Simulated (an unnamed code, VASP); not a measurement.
**Ta12H4CN12O in two plane-wave programs**

One calculation is typed for both programs; each brings its own data sets and cutoff. How far apart do they land? The structure shown is the end of the VASP relaxation below.

Calculated with the unnamed code; plane waves, with VASP 6.6.1 beside it; single point at PBE and single point at RPBE.

## Step 1: Set-up

The cell holds 30 atoms: 12 Ta, 12 N, 1 C, 1 O and 4 H. Its edges and angles: a = 6.163 Å, b = 6.163 Å, c = 26.980 Å, α = 90.0°, β = 90.0°, γ = 120.0°. It derives from TaN. MeOH (inverted) over a bridge site of the (1 1 1) slab of TaN, cut from the database cell (so at first; earlier steps may have moved the atoms). Vacuum lies along c.

Structure file:

```xyz
30
Lattice="6.1631 0.0000 0.0000 -3.0816 5.3374 0.0000 0.0000 0.0000 26.9804" Properties=species:S:1:pos:R:3
Ta    0.0000    1.7791    8.4500
Ta   -1.5408    4.4479    8.4500
Ta    3.0816    1.7791    8.4500
Ta    1.5408    4.4479    8.4500
Ta    1.5408    2.6687   10.9661
Ta    3.0816    0.0000   10.9661
Ta   -1.5408    2.6687   10.9661
Ta    0.0000    0.0000   10.9661
Ta    3.0912    3.5707   13.8361
Ta    4.6240    0.9155   13.7917
Ta    0.0032    3.5695   13.3489
Ta    1.5538    0.9165   13.7308
N     1.5408    0.8896    9.7080
N     0.0000    3.5583    9.7080
N     4.6224    0.8896    9.7080
N     3.0816    3.5583    9.7080
N     3.0942    1.7976   12.3075
N     1.6415    4.4921   12.2752
N    -0.0163    1.6816   12.2763
N    -1.6453    4.4774   12.2783
N    -1.5311    2.6783   14.6215
N     0.0074    0.0174   14.6703
N     1.5375    2.6753   14.5951
N     3.0806    0.0019   14.5697
C     1.4728    4.5278   17.6253
O     0.9863    4.2070   18.9283
H     4.5086    0.2743   17.4136
H     0.8197    4.0081   16.9118
H     2.5099    4.1810   17.4651
H     1.5467    4.6551   19.5840
```

## Step 2: VASP: relaxation, PBE

This run makes the geometry at which the two programs are then compared.

Lines of VASP's logs that name or quote its potential files are left out.

Contents of INCAR:

```
SYSTEM = Ta12H4CN12O
PREC = Normal
ENCUT = 400
EDIFF = 1E-05
NELM = 120
ISMEAR = 0
SIGMA = 0.05
LREAL = Auto
ALGO = Fast
GGA = PE
LORBIT = 11
LWAVE = .FALSE.
LCHARG = .FALSE.
IBRION = 1
NSW = 70
ISIF = 2
EDIFFG = -0.05
POTIM = 0.3
MAXMIX = 40
IDIPOL = 3
LDIPOL = .TRUE.
DIPOL = 0.5 0.5 0.47
ISYM = 0
```

Contents of POSCAR:

```
Ta12H4CN12O
1.0
    6.1631427048      0.0000000000      0.0000000000
   -3.0815713524      5.3374381495      0.0000000000
    0.0000000000      0.0000000000     26.9804311828
Ta N C O H
12 12 1 1 4
Selective dynamics
Direct
    0.1666666700      0.3333333300      0.3131899500  F F F
    0.1666666700      0.8333333300      0.3131899500  F F F
    0.6666666700      0.3333333300      0.3131899500  F F F
    0.6666666700      0.8333333300      0.3131899500  F F F
    0.5000000000      0.5000000000      0.4064461500  F F F
    0.5000000000      0.0000000000      0.4064461500  F F F
    0.0000000000      0.5000000000      0.4064461500  F F F
    0.0000000000      0.0000000000      0.4064461500  F F F
    0.8358880631      0.6687662237      0.5128174121  T T T
    0.8359887242      0.1714984965      0.5111865782  T T T
    0.3348233540      0.6686358719      0.4947409511  T T T
    0.3377977582      0.1716727056      0.5089065361  T T T
    0.3333333300      0.1666666700      0.3598180500  F F F
    0.3333333300      0.6666666700      0.3598180500  F F F
    0.8333333300      0.1666666700      0.3598180500  F F F
    0.8333333300      0.6666666700      0.3598180500  F F F
    0.6703386535      0.3366966763      0.4562034389  T T T
    0.6871033607      0.8415667288      0.4549535828  T T T
    0.1548600395      0.3151818068      0.4550287984  T T T
    0.1523827878      0.8387345516      0.4551156805  T T T
    0.0024805497      0.5017147916      0.5419364855  T T T
    0.0029539729      0.0033746820      0.5437729497  T T T
    0.5002329536      0.5012720482      0.5409946446  T T T
    0.5002169478      0.0004482819      0.5400251945  T T T
    0.6631466014      0.8483425518      0.6531958568  T T T
    0.5543055500      0.7883091014      0.7014802592  T T T
    0.7572836145      0.0514387804      0.6453576066  T T T
    0.5082687978      0.7507906598      0.6267766258  T T T
    0.7989372451      0.7833515769      0.6472587094  T T T
    0.6868414447      0.8720321464      0.7258744789  T T T
```

Contents of KPOINTS:

```
Automatic mesh
0
Gamma
3 3 1
0 0 0
```

The projector-augmented-wave data sets are Ta_pv, N, C, O and H (PBE family, release 64).

The run is started by

```sh
$ export OMP_NUM_THREADS=5
$ mpirun -np 1 vasp_std
```

Numbers of over 12 decimals in the logs are rounded to 6 here.

The log of the run:

```text
[banner, memory and clock lines left out]
running    1 mpi-ranks, on    1 nodes
 distrk:  each k-point on    1 cores,    1 groups
 distr:  one band on    1 cores,    1 groups
 Offloading initialized ...    1 GPUs detected
 POSCAR found type information on POSCAR TaN C O H
 POSCAR found :  5 types and      30 ions
 LDA part: xc-table for (Slater+PW92), standard interpolation
 POSCAR, INCAR and KPOINTS ok, starting setup
 FFT: planning ... GRIDC
 FFT: planning ... GRID_SOFT
 FFT: planning ... GRID
 WAVECAR not read
 entering main loop
       N       E                     dE             d eps       ncg     rms          rms(c)
DAV:   1     0.171262974860E+04    0.17126E+04   -0.98593E+04  1454   0.121E+03
DAV:   2    -0.154354000817E+03   -0.18670E+04   -0.18224E+04  1507   0.359E+02
DAV:   3    -0.319927602480E+03   -0.16557E+03   -0.16250E+03  1420   0.102E+02
DAV:   4    -0.328346073334E+03   -0.84185E+01   -0.83102E+01  1572   0.217E+01
DAV:   5    -0.328633486427E+03   -0.28741E+00   -0.28602E+00  1492   0.375E+00    0.837E+01
RMM:   6    -0.293739165546E+03    0.34894E+02   -0.22088E+02  1409   0.315E+01    0.400E+01
RMM:   7    -0.461114992002E+03   -0.16738E+03   -0.33863E+02  1576   0.284E+01    0.342E+01
RMM:   8    -0.292197665328E+03    0.16892E+03   -0.71919E+01  1361   0.169E+01    0.188E+01
RMM:   9    -0.287493896994E+03    0.47038E+01   -0.24670E+01  1456   0.910E+00    0.863E+00
RMM:  10    -0.286783298922E+03    0.71060E+00   -0.13245E+01  1536   0.673E+00    0.562E+00
RMM:  11    -0.285105521043E+03    0.16778E+01   -0.25508E+00  1463   0.315E+00    0.276E+00
RMM:  12    -0.284923244616E+03    0.18228E+00   -0.11023E+00  1448   0.167E+00    0.152E+00
RMM:  13    -0.284806566942E+03    0.11668E+00   -0.37839E-01  1370   0.107E+00    0.962E-01
RMM:  14    -0.284736104756E+03    0.70462E-01   -0.12921E-01  1517   0.547E-01    0.466E-01
[...]
RMM:  23    -0.284705915496E+03   -0.33539E-03   -0.13796E-04   941   0.120E-02    0.765E-03
RMM:  24    -0.284706120565E+03   -0.20507E-03   -0.63307E-05   758   0.799E-03    0.542E-03
RMM:  25    -0.284706215531E+03   -0.94966E-04   -0.27978E-05   653   0.545E-03    0.367E-03
RMM:  26    -0.284706300104E+03   -0.84573E-04   -0.16257E-05   619   0.441E-03    0.261E-03
RMM:  27    -0.284706357390E+03   -0.57286E-04   -0.70572E-06   459   0.347E-03    0.181E-03
RMM:  28    -0.284706384874E+03   -0.27484E-04   -0.32401E-06   378   0.280E-03    0.144E-03
RMM:  29    -0.284706401328E+03   -0.16454E-04   -0.23248E-06   354   0.260E-03    0.770E-04
RMM:  30    -0.284706406501E+03   -0.51730E-05   -0.12725E-06   292   0.229E-03
   1 F= -.28470641E+03 E0= -.28468952E+03  d E =-.284706E+03
 BRION: g(F)=  0.562E-03 g(S)=  0.000E+00
 bond charge predicted
       N       E                     dE             d eps       ncg     rms          rms(c)
DAV:   1    -0.284706633645E+03   -0.23232E-03   -0.48803E-02  1319   0.669E-01    0.667E-02
RMM:   2    -0.284706688347E+03   -0.54701E-04   -0.17867E-03  1327   0.136E-01    0.344E-02
RMM:   3    -0.284706731338E+03   -0.42991E-04   -0.43460E-04  1304   0.555E-02    0.201E-02
RMM:   4    -0.284706752175E+03   -0.20837E-04   -0.10232E-04  1059   0.246E-02    0.815E-03
RMM:   5    -0.284706771496E+03   -0.19321E-04   -0.22523E-05   773   0.119E-02    0.631E-03
RMM:   6    -0.284706785555E+03   -0.14059E-04   -0.10574E-05   694   0.698E-03    0.275E-03
RMM:   7    -0.284706790141E+03   -0.45856E-05   -0.39953E-06   562   0.410E-03
   2 F= -.28470679E+03 E0= -.28468980E+03  d E =-.383640E-03
 BRION: g(F)=  0.301E-03 g(S)=  0.000E+00 retain N=  1 mean eig= 0.90
 eig:   0.900
 bond charge predicted
       N       E                     dE             d eps       ncg     rms          rms(c)
DAV:   1    -0.284706935976E+03   -0.15042E-03   -0.14098E-02  1344   0.299E-01    0.272E-02
RMM:   2    -0.284706959637E+03   -0.23661E-04   -0.33749E-04  1239   0.543E-02    0.164E-02
RMM:   3    -0.284706959843E+03   -0.20600E-06   -0.69165E-05   975   0.215E-02
   3 F= -.28470696E+03 E0= -.28468996E+03  d E =-.169702E-03
 BRION: g(F)=  0.220E-03 g(S)=  0.000E+00 retain N=  2 mean eig= 1.20
 eig:   0.771  1.627
 reached required accuracy - stopping structural energy minimisation
```

Hardware: 1 × NVIDIA H100 80GB HBM3 (shared with other runs) with 1 MPI rank × 5 threads of AMD EPYC 7R13 (Zen 3), shared host.

OUTCAR, selected parts (step 2):

```text
ion  position               nearest neighbor table
   1  0.167  0.333  0.313-  13 2.18  14 2.18  15 2.18   4 3.08   2 3.08   2 3.08   4 3.08   3 3.08
                             3 3.08   8 3.08   5 3.08   7 3.08
   2  0.167  0.833  0.313-  14 2.18  13 2.18  16 2.18   3 3.08   1 3.08   1 3.08   3 3.08   4 3.08
                             4 3.08   7 3.08   6 3.08   8 3.08
   3  0.667  0.333  0.313-  15 2.18  16 2.18  13 2.18   4 3.08   2 3.08   4 3.08   2 3.08   1 3.08
                             1 3.08   6 3.08   7 3.08   5 3.08
   4  0.667  0.833  0.313-  16 2.18  15 2.18  14 2.18   3 3.08   1 3.08   3 3.08   1 3.08   2 3.08
                             2 3.08   5 3.08   8 3.08   6 3.08
   5  0.500  0.500  0.406-  13 2.18  16 2.18  14 2.18  17 2.23  18 2.25  19 2.26  11 2.97   8 3.08
                             6 3.08   6 3.08   8 3.08   7 3.08   7 3.08   4 3.08   1 3.08   3 3.08
   6  0.500  0.000  0.406-  14 2.18  15 2.18  13 2.18  17 2.24  18 2.26  20 2.27  11 2.97   7 3.08
                             5 3.08   5 3.08   7 3.08   8 3.08   8 3.08   3 3.08   2 3.08   4 3.08
   7  0.000  0.500  0.406-  15 2.18  14 2.18  16 2.18  17 2.21  20 2.24  19 2.24  11 2.98   8 3.08
                             6 3.08   8 3.08   6 3.08   5 3.08   5 3.08   2 3.08   3 3.08   1 3.08
   8  0.000  0.000  0.406-  18 2.12  20 2.13  19 2.13  16 2.18  13 2.18  15 2.18   5 3.08   7 3.08
                             7 3.08   5 3.08   6 3.08   6 3.08   1 3.08   4 3.08   2 3.08  12 3.30
   9  0.836  0.669  0.513-  23 1.95  21 1.95  22 1.97  20 2.30  18 2.32  17 2.34  10 3.07  12 3.07
                            12 3.10  10 3.10  11 3.11  11 3.13   8 3.37   7 3.38   5 3.38
  10  0.836  0.171  0.511-  21 1.95  24 1.95  22 1.99  19 2.28  17 2.31  18 2.33   9 3.07  12 3.07
                            12 3.09   9 3.10  11 3.10  11 3.13   7 3.33   8 3.35   6 3.35
  11  0.335  0.669  0.495-  24 2.15  20 2.16  18 2.17  19 2.17  23 2.17  21 2.18   6 2.97   5 2.97
                             7 2.98  12 3.10  10 3.10   9 3.11  12 3.11  10 3.13   9 3.13
  12  0.338  0.172  0.509-  23 1.96  24 1.97  22 2.02  19 2.27  17 2.27  20 2.30   9 3.07  10 3.07
                            10 3.09  11 3.10   9 3.10  11 3.11   5 3.27   6 3.29   8 3.30
  13  0.333  0.167  0.360-   1 2.18   5 2.18   8 2.18   2 2.18   6 2.18   3 2.18
  14  0.333  0.667  0.360-   2 2.18   6 2.18   7 2.18   1 2.18   5 2.18   4 2.18
  15  0.833  0.167  0.360-   3 2.18   7 2.18   6 2.18   4 2.18   8 2.18   1 2.18
  16  0.833  0.667  0.360-   4 2.18   8 2.18   5 2.18   3 2.18   7 2.18   2 2.18
  17  0.670  0.337  0.456-   7 2.21   5 2.23   6 2.24  12 2.27  10 2.31   9 2.34
  18  0.687  0.842  0.455-   8 2.12  11 2.17   5 2.25   6 2.26   9 2.32  10 2.33
  19  0.155  0.315  0.455-   8 2.13  11 2.17   7 2.24   5 2.26  12 2.27  10 2.28
  20  0.152  0.839  0.455-   8 2.13  11 2.16   7 2.24   6 2.27  12 2.30   9 2.30
  21  0.002  0.502  0.542-   9 1.95  10 1.95  11 2.18
  22  0.003  0.003  0.544-   9 1.97  10 1.99  12 2.02
  23  0.500  0.501  0.541-   9 1.95  12 1.96  11 2.17
  24  0.500  0.000  0.540-  10 1.95  12 1.97  11 2.15
  25  0.663  0.848  0.653-  28 1.10  29 1.11  27 1.11  26 1.43
  26  0.554  0.788  0.701-  30 0.97  25 1.43
  27  0.757  0.051  0.645-  25 1.11
  28  0.508  0.751  0.627-  25 1.10
  29  0.799  0.783  0.647-  25 1.11
  30  0.687  0.872  0.726-  26 0.97

 Found      5 irreducible k-points:

   k-points           NKPTS =      5   k-points in BZ     NKDIM =      5   number of bands    NBANDS=    123

   dimension x,y,z NGX =    30 NGY =   30 NGZ =  140
   dimension x,y,z NGXF=    60 NGYF=   60 NGZF=  280

   ENCUT  =  400.0 eV  29.40 Ry    5.42 a.u.  10.05 10.05 44.00*2*pi/ulx,y,z

   NELECT =     206.0000    total number of electrons

 k-points in reciprocal lattice and weights: Automatic mesh
   0.00000000  0.00000000  0.00000000       0.111
   0.33333333  0.00000000  0.00000000       0.222
   0.00000000  0.33333333  0.00000000       0.222
  -0.33333333  0.33333333  0.00000000       0.222
   0.33333333  0.33333333  0.00000000       0.222

 dipolmoment           0.000000      0.000000      0.066290 electrons x Angstroem

 average (electrostatic) potential at core
       1 -44.5627       2 -44.5536       3 -44.6004       4 -44.5485       5 -45.1606
       6 -45.1312       7 -45.1814       8 -45.3644       9 -45.2921      10 -45.3143
      11 -44.6937      12 -45.3278      13 -71.8431      14 -71.8748      15 -71.8538
      16 -71.8683      17 -71.3408      18 -71.2782      19 -71.4129      20 -71.3453
      21 -69.9658      22 -70.1018      23 -69.9504      24 -69.9328      25 -54.9540
      26 -75.9591      27 -37.2916      28 -37.3660      29 -37.2895      30 -40.0064

 E-fermi :  -1.0021

 k-point     1 :       0.0000    0.0000    0.0000
  band No.  band energies     occupation
    ...
    100      -1.3153      2.00000
    101      -1.2650      2.00000
    102      -1.0239      1.46220
    103      -1.0195      1.37748
    104      -1.0174      1.33454
    105      -0.6003      0.00000
    106      -0.3692      0.00000
    107      -0.3132      0.00000
    108       0.3276      0.00000
    109       0.3659      0.00000
    ...

 k-point     2 :       0.3333    0.0000    0.0000
  band No.  band energies     occupation
    ...
     99      -1.6189      2.00000
    100      -1.4405      2.00000
    101      -1.3023      2.00000
    102      -1.2044      2.00000
    103      -1.0489      1.81438
    104      -0.9370      0.06521
    105      -0.5591      0.00000
    106      -0.3710      0.00000
    107      -0.2739      0.00000
    108      -0.1024      0.00000
    ...

 k-point     3 :       0.0000    0.3333    0.0000
  band No.  band energies     occupation
    ...
     99      -1.6195      2.00000
    100      -1.4076      2.00000
    101      -1.2943      2.00000
    102      -1.2299      2.00000
    103      -1.0068      1.10534
    104      -0.8851      0.00094
    105      -0.6649      0.00000
    106      -0.3456      0.00000
    107      -0.2975      0.00000
    108      -0.0675      0.00000
    ...

  Total        3.4912261      3.1575805     -6.7893039      0.1200432     -0.3777355     -0.2590550
  in kB        6.3023801      5.7000812    -12.2560879      0.2167026     -0.6818901     -0.4676476
  external PRESSURE =      -0.0845422 kB  Pullay stress =       0.0000000 kB

  energy-cutoff  :      400.00
  volume of cell :      887.53
      direct lattice vectors                 reciprocal lattice vectors
     6.163142705  0.000000000  0.000000000     0.162254883  0.093677901 -0.000000000
    -3.081571352  5.337438149  0.000000000     0.000000000  0.187355801  0.000000000
     0.000000000  0.000000000 26.980431183     0.000000000 -0.000000000  0.037063900

 POSITION                                       TOTAL-FORCE (eV/Angst)
 -----------------------------------------------------------------------------------
      0.00000      1.77915      8.45000         0.042187      0.085580      0.576487
     -1.54079      4.44787      8.45000         0.103730      0.031621      0.596928
      3.08157      1.77915      8.45000         0.063422      0.116105      0.453876
      1.54079      4.44787      8.45000        -0.059777      0.007116      0.592737
      1.54079      2.66872     10.96609        -0.734281      0.157518      0.363324
      3.08157      0.00000     10.96609        -0.123713     -0.743333      0.418468
     -1.54079      2.66872     10.96609         0.683057      0.272496      0.340307
      0.00000      0.00000     10.96609         0.064615      0.082707      0.220602
      3.09125      3.57071     13.83611         0.001574      0.010990     -0.005919
      4.62398      0.91553     13.79172         0.000996      0.002696     -0.008148
      0.00321      3.56949     13.34887         0.000329      0.005527     -0.000282
      1.55378      0.91646     13.73080         0.002156      0.000281     -0.003949
      1.54079      0.88957      9.70805         0.138306      0.070468     -0.859437
     -0.00000      3.55829      9.70805         0.042559      0.062487     -1.194193
      4.62236      0.88957      9.70805        -0.207399      0.076048     -0.814515
      3.08157      3.55829      9.70805        -0.030384     -0.267073     -0.775624
      3.09415      1.79756     12.30751         0.002817      0.004245     -0.011531
      1.64152      4.49210     12.27517         0.000907      0.002912      0.002543
     -0.01633      1.68160     12.27631         0.005755     -0.002013     -0.004044
     -1.64526      4.47740     12.27829         0.003134      0.007386     -0.009048
     -1.53110      2.67827     14.62148        -0.003088      0.002840     -0.002079
      0.00736      0.01735     14.67035        -0.002962      0.001382     -0.007777
      1.53754      2.67533     14.59509        -0.006164      0.004190     -0.013281
      3.08064      0.00195     14.56969        -0.002068     -0.004199     -0.002743
      1.47275      4.52783     17.62533        -0.015837     -0.015575      0.022700
      0.98626      4.20695     18.92834        -0.012705     -0.010592      0.008879
      4.50856      0.27429     17.41360        -0.002198      0.002787      0.033472
      0.81973      4.00810     16.91180         0.017609      0.016123      0.027315
      2.50989      4.18100     17.46508         0.002279     -0.001982      0.036540
      1.54672      4.65511     19.58395         0.025145      0.021264      0.018391
 -----------------------------------------------------------------------------------
    total drift:                               -0.005743     -0.017060      0.020375

  FREE ENERGIE OF THE ION-ELECTRON SYSTEM (eV)
  ---------------------------------------------------
  free  energy   TOTEN  =      -284.7069598431 eV

  energy  without entropy=     -284.6729509602  energy(sigma->0) =     -284.68995540

 reached required accuracy - stopping structural energy minimisation

 vacuum level on the upper side and lower side of the slab         4.365         3.935

 total charge
# of ion       s       p       d       tot
------------------------------------------
    1        0.307   6.182   2.268   8.757
    2        0.307   6.182   2.269   8.758
    3        0.309   6.185   2.255   8.749
    4        0.307   6.182   2.271   8.759
    5        0.272   6.221   2.472   8.966
    6        0.270   6.217   2.478   8.965
    7        0.275   6.226   2.467   8.968
    8        0.295   6.262   2.418   8.976
    9        0.354   6.295   2.371   9.021
   10        0.353   6.295   2.360   9.008
   11        0.304   6.257   2.406   8.967
   12        0.349   6.294   2.346   8.989
   13        1.252   2.473   0.000   3.725
   14        1.252   2.470   0.000   3.723
   15        1.252   2.473   0.000   3.725
   16        1.252   2.473   0.000   3.725
   17        1.247   2.454   0.000   3.701
   18        1.252   2.470   0.000   3.722
   19        1.252   2.475   0.000   3.727
   20        1.252   2.472   0.000   3.725
   21        1.293   2.435   0.000   3.727
   22        1.290   2.465   0.000   3.755
   23        1.293   2.433   0.000   3.726
   24        1.292   2.432   0.000   3.725
   25        0.833   1.730   0.000   2.563
   26        1.586   3.591   0.000   5.176
   27        0.650   0.040   0.000   0.691
   28        0.652   0.042   0.000   0.694
   29        0.650   0.040   0.000   0.691
   30        0.632   0.115   0.000   0.747
--------------------------------------------------
tot         23.886 109.883  28.381 162.150

[... 2 further parts left out ...]
```

(Continued in part 2 of 3.)

[Lines on the potential files, build, host, timing and source positions are cut from VASP's logs without a mark.]

[Logs are printed without paths, hosts, clocks, repeated set-up lines and the standing remarks that a program may print on its own settings, such as how far it seeks lower states.]

[Hosts, paths, dates, database ids (printed as entryN), source tags and the programs' standing remarks are cut or masked in the printed files.]
